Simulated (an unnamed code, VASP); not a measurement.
# H4C2SeSO2 in two plane-wave programs

Wanted: the spread between two codes on one cell, functional and k mesh. The cell is taken from a series of runs on this material, whose earlier steps may have relaxed, scaled, displaced or heated it; both programs get it as it stands.

Program: the unnamed code. Level of theory: plane waves, with VASP 6.6.1 beside it; HSE06. Results are calculated unless marked as measured.

### Step 1. Starting point

Symmetry: Pc, No. 7, monoclinic system. Conventional cell: a = 5.620 Å, b = 5.429 Å, c = 8.799 Å, α = 90.00°, β = 117.82°, γ = 90.00°. Nearest to H lie 1 C at 1.09 Å. C has 2 H at 1.09 Å and 1 S at 1.80 Å and 1 Se at 1.98 Å nearest. Nearest to C lie 2 H at 1.09 Å and 1 S at 1.79 Å and 1 Se at 1.99 Å. Farther neighbours and most contacts between anions are not listed.

### Step 2. VASP: single point, HSE06

With cell and atoms fixed, the geometry can't cause a difference; cores, projectors, grids and the points listed under the comparison can.

Lines of VASP's logs that name or quote its potential files are left out.

The run reads the wave functions of an earlier VASP run, which isn't shown here.

File INCAR:

```
SYSTEM = H4C2SeSO2
PREC = Accurate
ENCUT = 520
EDIFF = 1E-06
NELM = 100
ISMEAR = 0
SIGMA = 0.01
LREAL = .FALSE.
ALGO = Normal
LHFCALC = .TRUE.
AEXX = 0.25
GGA = PE
HFSCREEN = 0.208
LASPH = .TRUE.
NBANDS = 56
PRECFOCK = Fast
LORBIT = 11
LWAVE = .FALSE.
LCHARG = .FALSE.
ISIF = 2
```

File POSCAR:

```
H4C2SeSO2
1.0
    5.6201000000      0.0000000000      0.0000000000
    0.0000000000      5.4290000000      0.0000000000
   -4.1064155037      0.0000000000      7.7821554370
H C Se S O
8 4 2 2 4
Direct
    0.9903275064      0.7473635647      0.4660418871
    0.9903275064      0.2526364353      0.9660418871
    0.9526666536      0.4949916995      0.3188623577
    0.9526666536      0.5050083005      0.8188623577
    0.3242621606      0.9254302466      0.9991609007
    0.3242621606      0.0745697534      0.4991609007
    0.4578783155      0.1133202744      0.1941292844
    0.4578783155      0.8866797256      0.6941292844
    0.8719629278      0.6686019466      0.3380623345
    0.8719629278      0.3313980534      0.8380623345
    0.4713629967      0.9401030733      0.1349322238
    0.4713629967      0.0598969267      0.6349322238
    0.4847737869      0.6468803937      0.2741171740
    0.4847737869      0.3531196063      0.7741171740
    0.8080090367      0.8871242417      0.1698405285
    0.8080090367      0.1128757583      0.6698405285
    0.9794800703      0.1049310127      0.2322299963
    0.9794800703      0.8950689873      0.7322299963
    0.8018265455      0.7599013105      0.0217933131
    0.8018265455      0.2400986895      0.5217933131
```

File KPOINTS:

```
Automatic mesh
0
Gamma
4 4 2
0 0 0
```

The projector-augmented-wave data sets are H, C, Se, S and O (PBE family, release 64).

On the command line:

```bash
$ export OMP_NUM_THREADS=3
$ mpirun -np 1 vasp_std
```

Numbers of over 12 decimals in the logs are rounded to 6 here.

Output:

```text
[banner, memory and clock lines left out]
running    1 mpi-ranks, on    1 nodes
 distrk:  each k-point on    1 cores,    1 groups
 distr:  one band on    1 cores,    1 groups
 Offloading initialized ...    1 GPUs detected
 POSCAR found type information on POSCAR H C SeS O
 POSCAR found :  5 types and      20 ions
|                                                                             |
|               ----> ADVICE to this user running VASP <----                  |
|                                                                             |
|     You have a (more or less) 'large supercell' and for larger cells it     |
|     might be more efficient to use real-space projection operators.         |
|     Therefore, try LREAL= Auto in the INCAR file.                           |
|     Mind: For very accurate calculation, you might also keep the            |
|     reciprocal projection scheme (i.e. LREAL=.FALSE.).                      |
|                                                                             |

 LDA part: xc-table for (Slater+PW92), standard interpolation
 found WAVECAR, reading the header
 POSCAR, INCAR and KPOINTS ok, starting setup
 FFT: planning ... GRIDC
 FFT: planning ... GRID_SOFT
 FFT: planning ... GRID
 reading WAVECAR
 the WAVECAR file was read successfully
 initial charge from wavefunction
 entering main loop
       N       E                     dE             d eps       ncg     rms          rms(c)
DAV:   1    -0.127325318272E+03   -0.12733E+03   -0.17924E+00  2344   0.736E+00    0.248E+00
DAV:   2    -0.127347386040E+03   -0.22068E-01   -0.24882E-01  2488   0.211E+00    0.226E+00
DAV:   3    -0.127339537387E+03    0.78487E-02   -0.28292E-02  2496   0.870E-01    0.147E+00
DAV:   4    -0.127339190716E+03    0.34667E-03   -0.83327E-03  2448   0.369E-01    0.714E-01
DAV:   5    -0.127338206880E+03    0.98384E-03   -0.80883E-04  2352   0.158E-01    0.375E-01
DAV:   6    -0.127338038614E+03    0.16827E-03   -0.51825E-04  2440   0.988E-02    0.199E-01
DAV:   7    -0.127337964064E+03    0.74550E-04   -0.21604E-05  2592   0.359E-02    0.116E-01
DAV:   8    -0.127337941055E+03    0.23010E-04   -0.31297E-05  2480   0.292E-02    0.636E-02
DAV:   9    -0.127337935958E+03    0.50964E-05   -0.79210E-06  2456   0.128E-02    0.351E-02
DAV:  10    -0.127337934077E+03    0.18809E-05   -0.14134E-06  1440   0.634E-03    0.204E-02
DAV:  11    -0.127337933746E+03    0.33092E-06   -0.78220E-07  1440   0.451E-03
   1 F= -.12733793E+03 E0= -.12733793E+03  d E =-.198858E-25
```

OUTCAR, selected parts (step 2):

```text
ion  position               nearest neighbor table
   1  0.990  0.747  0.466-   9 1.09
   2  0.990  0.253  0.966-  10 1.09
   3  0.953  0.495  0.319-   9 1.09
   4  0.953  0.505  0.819-  10 1.09
   5  0.324  0.925  0.999-  11 1.09
   6  0.324  0.075  0.499-  12 1.09
   7  0.458  0.113  0.194-  11 1.09
   8  0.458  0.887  0.694-  12 1.09
   9  0.872  0.669  0.338-   3 1.09   1 1.09  15 1.80  13 1.98
  10  0.872  0.331  0.838-   4 1.09   2 1.09  16 1.80  14 1.98
  11  0.471  0.940  0.135-   5 1.09   7 1.09  15 1.79  13 1.99
  12  0.471  0.060  0.635-   6 1.09   8 1.09  16 1.79  14 1.99
  13  0.485  0.647  0.274-   9 1.98  11 1.99  15 2.72
  14  0.485  0.353  0.774-  10 1.98  12 1.99  16 2.72
  15  0.808  0.887  0.170-  19 1.46  17 1.46  11 1.79   9 1.80  13 2.72
  16  0.808  0.113  0.670-  20 1.46  18 1.46  12 1.79  10 1.80  14 2.72
  17  0.979  0.105  0.232-  15 1.46
  18  0.979  0.895  0.732-  16 1.46
  19  0.802  0.760  0.022-  15 1.46
  20  0.802  0.240  0.522-  16 1.46

  LATTYP: Found a simple monoclinic cell.
 ALAT       =     5.6201000000
 B/A-ratio  =     0.9659970463
 C/A-ratio  =     1.4106510560
 COS(beta)  =    -0.1909289223

 Subroutine GETGRP returns: Found  2 space group operations
 (whereof  1 operations were pure point group operations)

The static configuration has the point symmetry C_1 .
 The point group associated with its full space group is C_1h.

 Found     18 irreducible k-points:

   k-points           NKPTS =     18   k-points in BZ     NKDIM =     32   number of bands    NBANDS=     56

   dimension x,y,z NGX =    42 NGY =   40 NGZ =   70
   dimension x,y,z NGXF=    84 NGYF=   80 NGZF=  140

   ENCUT  =  520.0 eV  38.22 Ry    6.18 a.u.  10.45 10.09 16.36*2*pi/ulx,y,z

   NELECT =      72.0000    total number of electrons

 k-points in reciprocal lattice and weights: Automatic mesh
   0.00000000  0.00000000  0.00000000       0.031
   0.25000000  0.00000000  0.00000000       0.063
   0.50000000  0.00000000  0.00000000       0.031
   0.00000000  0.25000000  0.00000000       0.063
   0.25000000  0.25000000  0.00000000       0.125
   0.50000000  0.25000000  0.00000000       0.063
   0.00000000  0.50000000  0.00000000       0.031
   0.25000000  0.50000000  0.00000000       0.063
   0.50000000  0.50000000  0.00000000       0.031
[...]
0.25000000  0.50000000  0.50000000       0.063
   0.50000000  0.50000000  0.50000000       0.031

  exchange ACFDT corr.  =         0.00000000  see jH, gK, PRB 81, 115126

 average (electrostatic) potential at core
       1 -32.4071       2 -32.4071       3 -32.3392       4 -32.3392       5 -32.3942
       6 -32.3942       7 -32.3804       8 -32.3804       9 -50.0431      10 -50.0431
      11 -50.0271      12 -50.0271      13 -53.3623      14 -53.3623      15 -90.8818
      16 -90.8818      17 -68.2769      18 -68.2769      19 -68.1942      20 -68.1942

 E-fermi :   0.2499

 k-point     1 :       0.0000    0.0000    0.0000
  band No.  band energies     occupation
    ...
     32      -2.4230      2.00000
     33      -2.0524      2.00000
     34      -2.0271      2.00000
     35      -0.4645      2.00000
     36      -0.4082      2.00000
     37       5.1821      0.00000
     38       5.4874      0.00000
     39       6.0817      0.00000
     40       6.1635      0.00000
     41       6.8462      0.00000
    ...

 k-point     2 :       0.2500    0.0000    0.0000
  band No.  band energies     occupation
    ...
     32      -2.4225      2.00000
     33      -2.2139      2.00000
     34      -2.1150      2.00000
     35      -0.5064      2.00000
     36      -0.3467      2.00000
     37       5.0220      0.00000
     38       5.1446      0.00000
     39       5.6416      0.00000
     40       5.8529      0.00000
     41       6.6126      0.00000
    ...

 k-point     3 :       0.5000    0.0000    0.0000
  band No.  band energies     occupation
    ...
     32      -2.4282      2.00000
     33      -2.3037      2.00000
     34      -2.1867      2.00000
     35      -0.5540      2.00000
     36      -0.2861      2.00000
     37       4.4109      0.00000
     38       4.7600      0.00000
     39       5.3297      0.00000
     40       5.8368      0.00000
     41       6.5519      0.00000
    ...

  Total       -3.3268612     -5.3342721     -4.4068876      0.0000000      0.0000000      0.2489145
  in kB      -22.4481976    -35.9933243    -29.7357414      0.0000000      0.0000000      1.6795659
  external PRESSURE =     -29.3924211 kB  Pullay stress =       0.0000000 kB

  energy-cutoff  :      520.00
  volume of cell :      237.45
      direct lattice vectors                 reciprocal lattice vectors
     5.620100000  0.000000000  0.000000000     0.177932777 -0.000000000  0.093889915
     0.000000000  5.429000000  0.000000000     0.000000000  0.184195985 -0.000000000
    -4.106415504  0.000000000  7.782155437     0.000000000  0.000000000  0.128499104

 POSITION                                       TOTAL-FORCE (eV/Angst)
 -----------------------------------------------------------------------------------
      3.65198      4.05744      3.62681        -0.039137     -0.060903     -0.217313
      1.59877      1.37156      7.51789        -0.039137      0.060903     -0.217313
      4.04470      2.68731      2.48144        -0.107636      0.191429      0.007033
      1.99149      2.74169      6.37251        -0.107636     -0.191429      0.007033
     -2.28058      5.02416      7.77563         0.074983     -0.001858      0.207337
     -0.22738      0.40484      3.88455         0.074983      0.001858      0.207337
      1.77615      0.61522      1.51074         0.088398     -0.211039     -0.072999
     -0.27706      4.81378      5.40182         0.088398      0.211039     -0.072999
      3.51229      3.62984      2.63085        -0.098466      0.147251     -0.223130
      1.45909      1.79916      6.52193        -0.098466     -0.147251     -0.223130
      2.09502      5.10382      1.05006         0.214414     -0.147067      0.115289
      0.04181      0.32518      4.94114         0.214414      0.147067      0.115289
      1.59884      3.51191      2.13322         0.454339      0.319813     -0.110673
     -0.45437      1.91709      6.02430         0.454339     -0.319813     -0.110673
      3.84366      4.81620      1.32173         0.742785      0.280981     -0.382181
      1.79045      0.61280      5.21280         0.742785     -0.280981     -0.382181
      4.55114      0.56967      1.80725        -0.733023     -1.304288     -0.571169
      2.49794      4.85933      5.69833        -0.733023      1.304288     -0.571169
      4.41685      4.12550      0.16960        -0.596657      0.780643      1.247807
      2.36365      1.30350      4.06068        -0.596657     -0.780643      1.247807
 -----------------------------------------------------------------------------------
    total drift:                               -0.001267     -0.000001      0.001212

  FREE ENERGIE OF THE ION-ELECTRON SYSTEM (eV)
  ---------------------------------------------------
  free  energy   TOTEN  =      -127.3379337464 eV

  energy  without entropy=     -127.3379337464  energy(sigma->0) =     -127.33793375

 total charge
# of ion       s       p       d       tot
------------------------------------------
    1        0.630   0.050   0.000   0.681
    2        0.630   0.050   0.000   0.681
    3        0.625   0.051   0.000   0.677
    4        0.625   0.051   0.000   0.677
    5        0.626   0.051   0.000   0.677
    6        0.626   0.051   0.000   0.677
    7        0.628   0.050   0.000   0.678
    8        0.628   0.050   0.000   0.678
    9        0.858   1.679   0.000   2.537
   10        0.858   1.679   0.000   2.537
   11        0.857   1.681   0.000   2.538
   12        0.857   1.681   0.000   2.538
   13        1.488   2.334   0.073   3.895
   14        1.488   2.334   0.073   3.895
   15        1.259   2.284   0.000   3.543
   16        1.259   2.284   0.000   3.543
   17        1.600   3.549   0.000   5.149
   18        1.600   3.549   0.000   5.149
   19        1.600   3.549   0.000   5.149
   20        1.600   3.549   0.000   5.149
--------------------------------------------------
tot         20.344  30.555   0.145  51.044

[... 3 further parts left out ...]
```

The run ends at a pressure of -2.94 GPa, with forces up to 1.6 eV/Å.

[end of part 1 of 2]

[Lines on the potential files, build, host, timing and source positions are cut from VASP's logs without a mark.]

[Logs are printed without paths, hosts, clocks, repeated set-up lines and the standing remarks that a program may print on its own settings, such as how far it seeks lower states.]

[Hosts, paths, dates, database ids (printed as entryN), source tags and the programs' standing remarks are cut or masked in the printed files.]

[VASP runs that did not converge can be left out without a line of their own.]
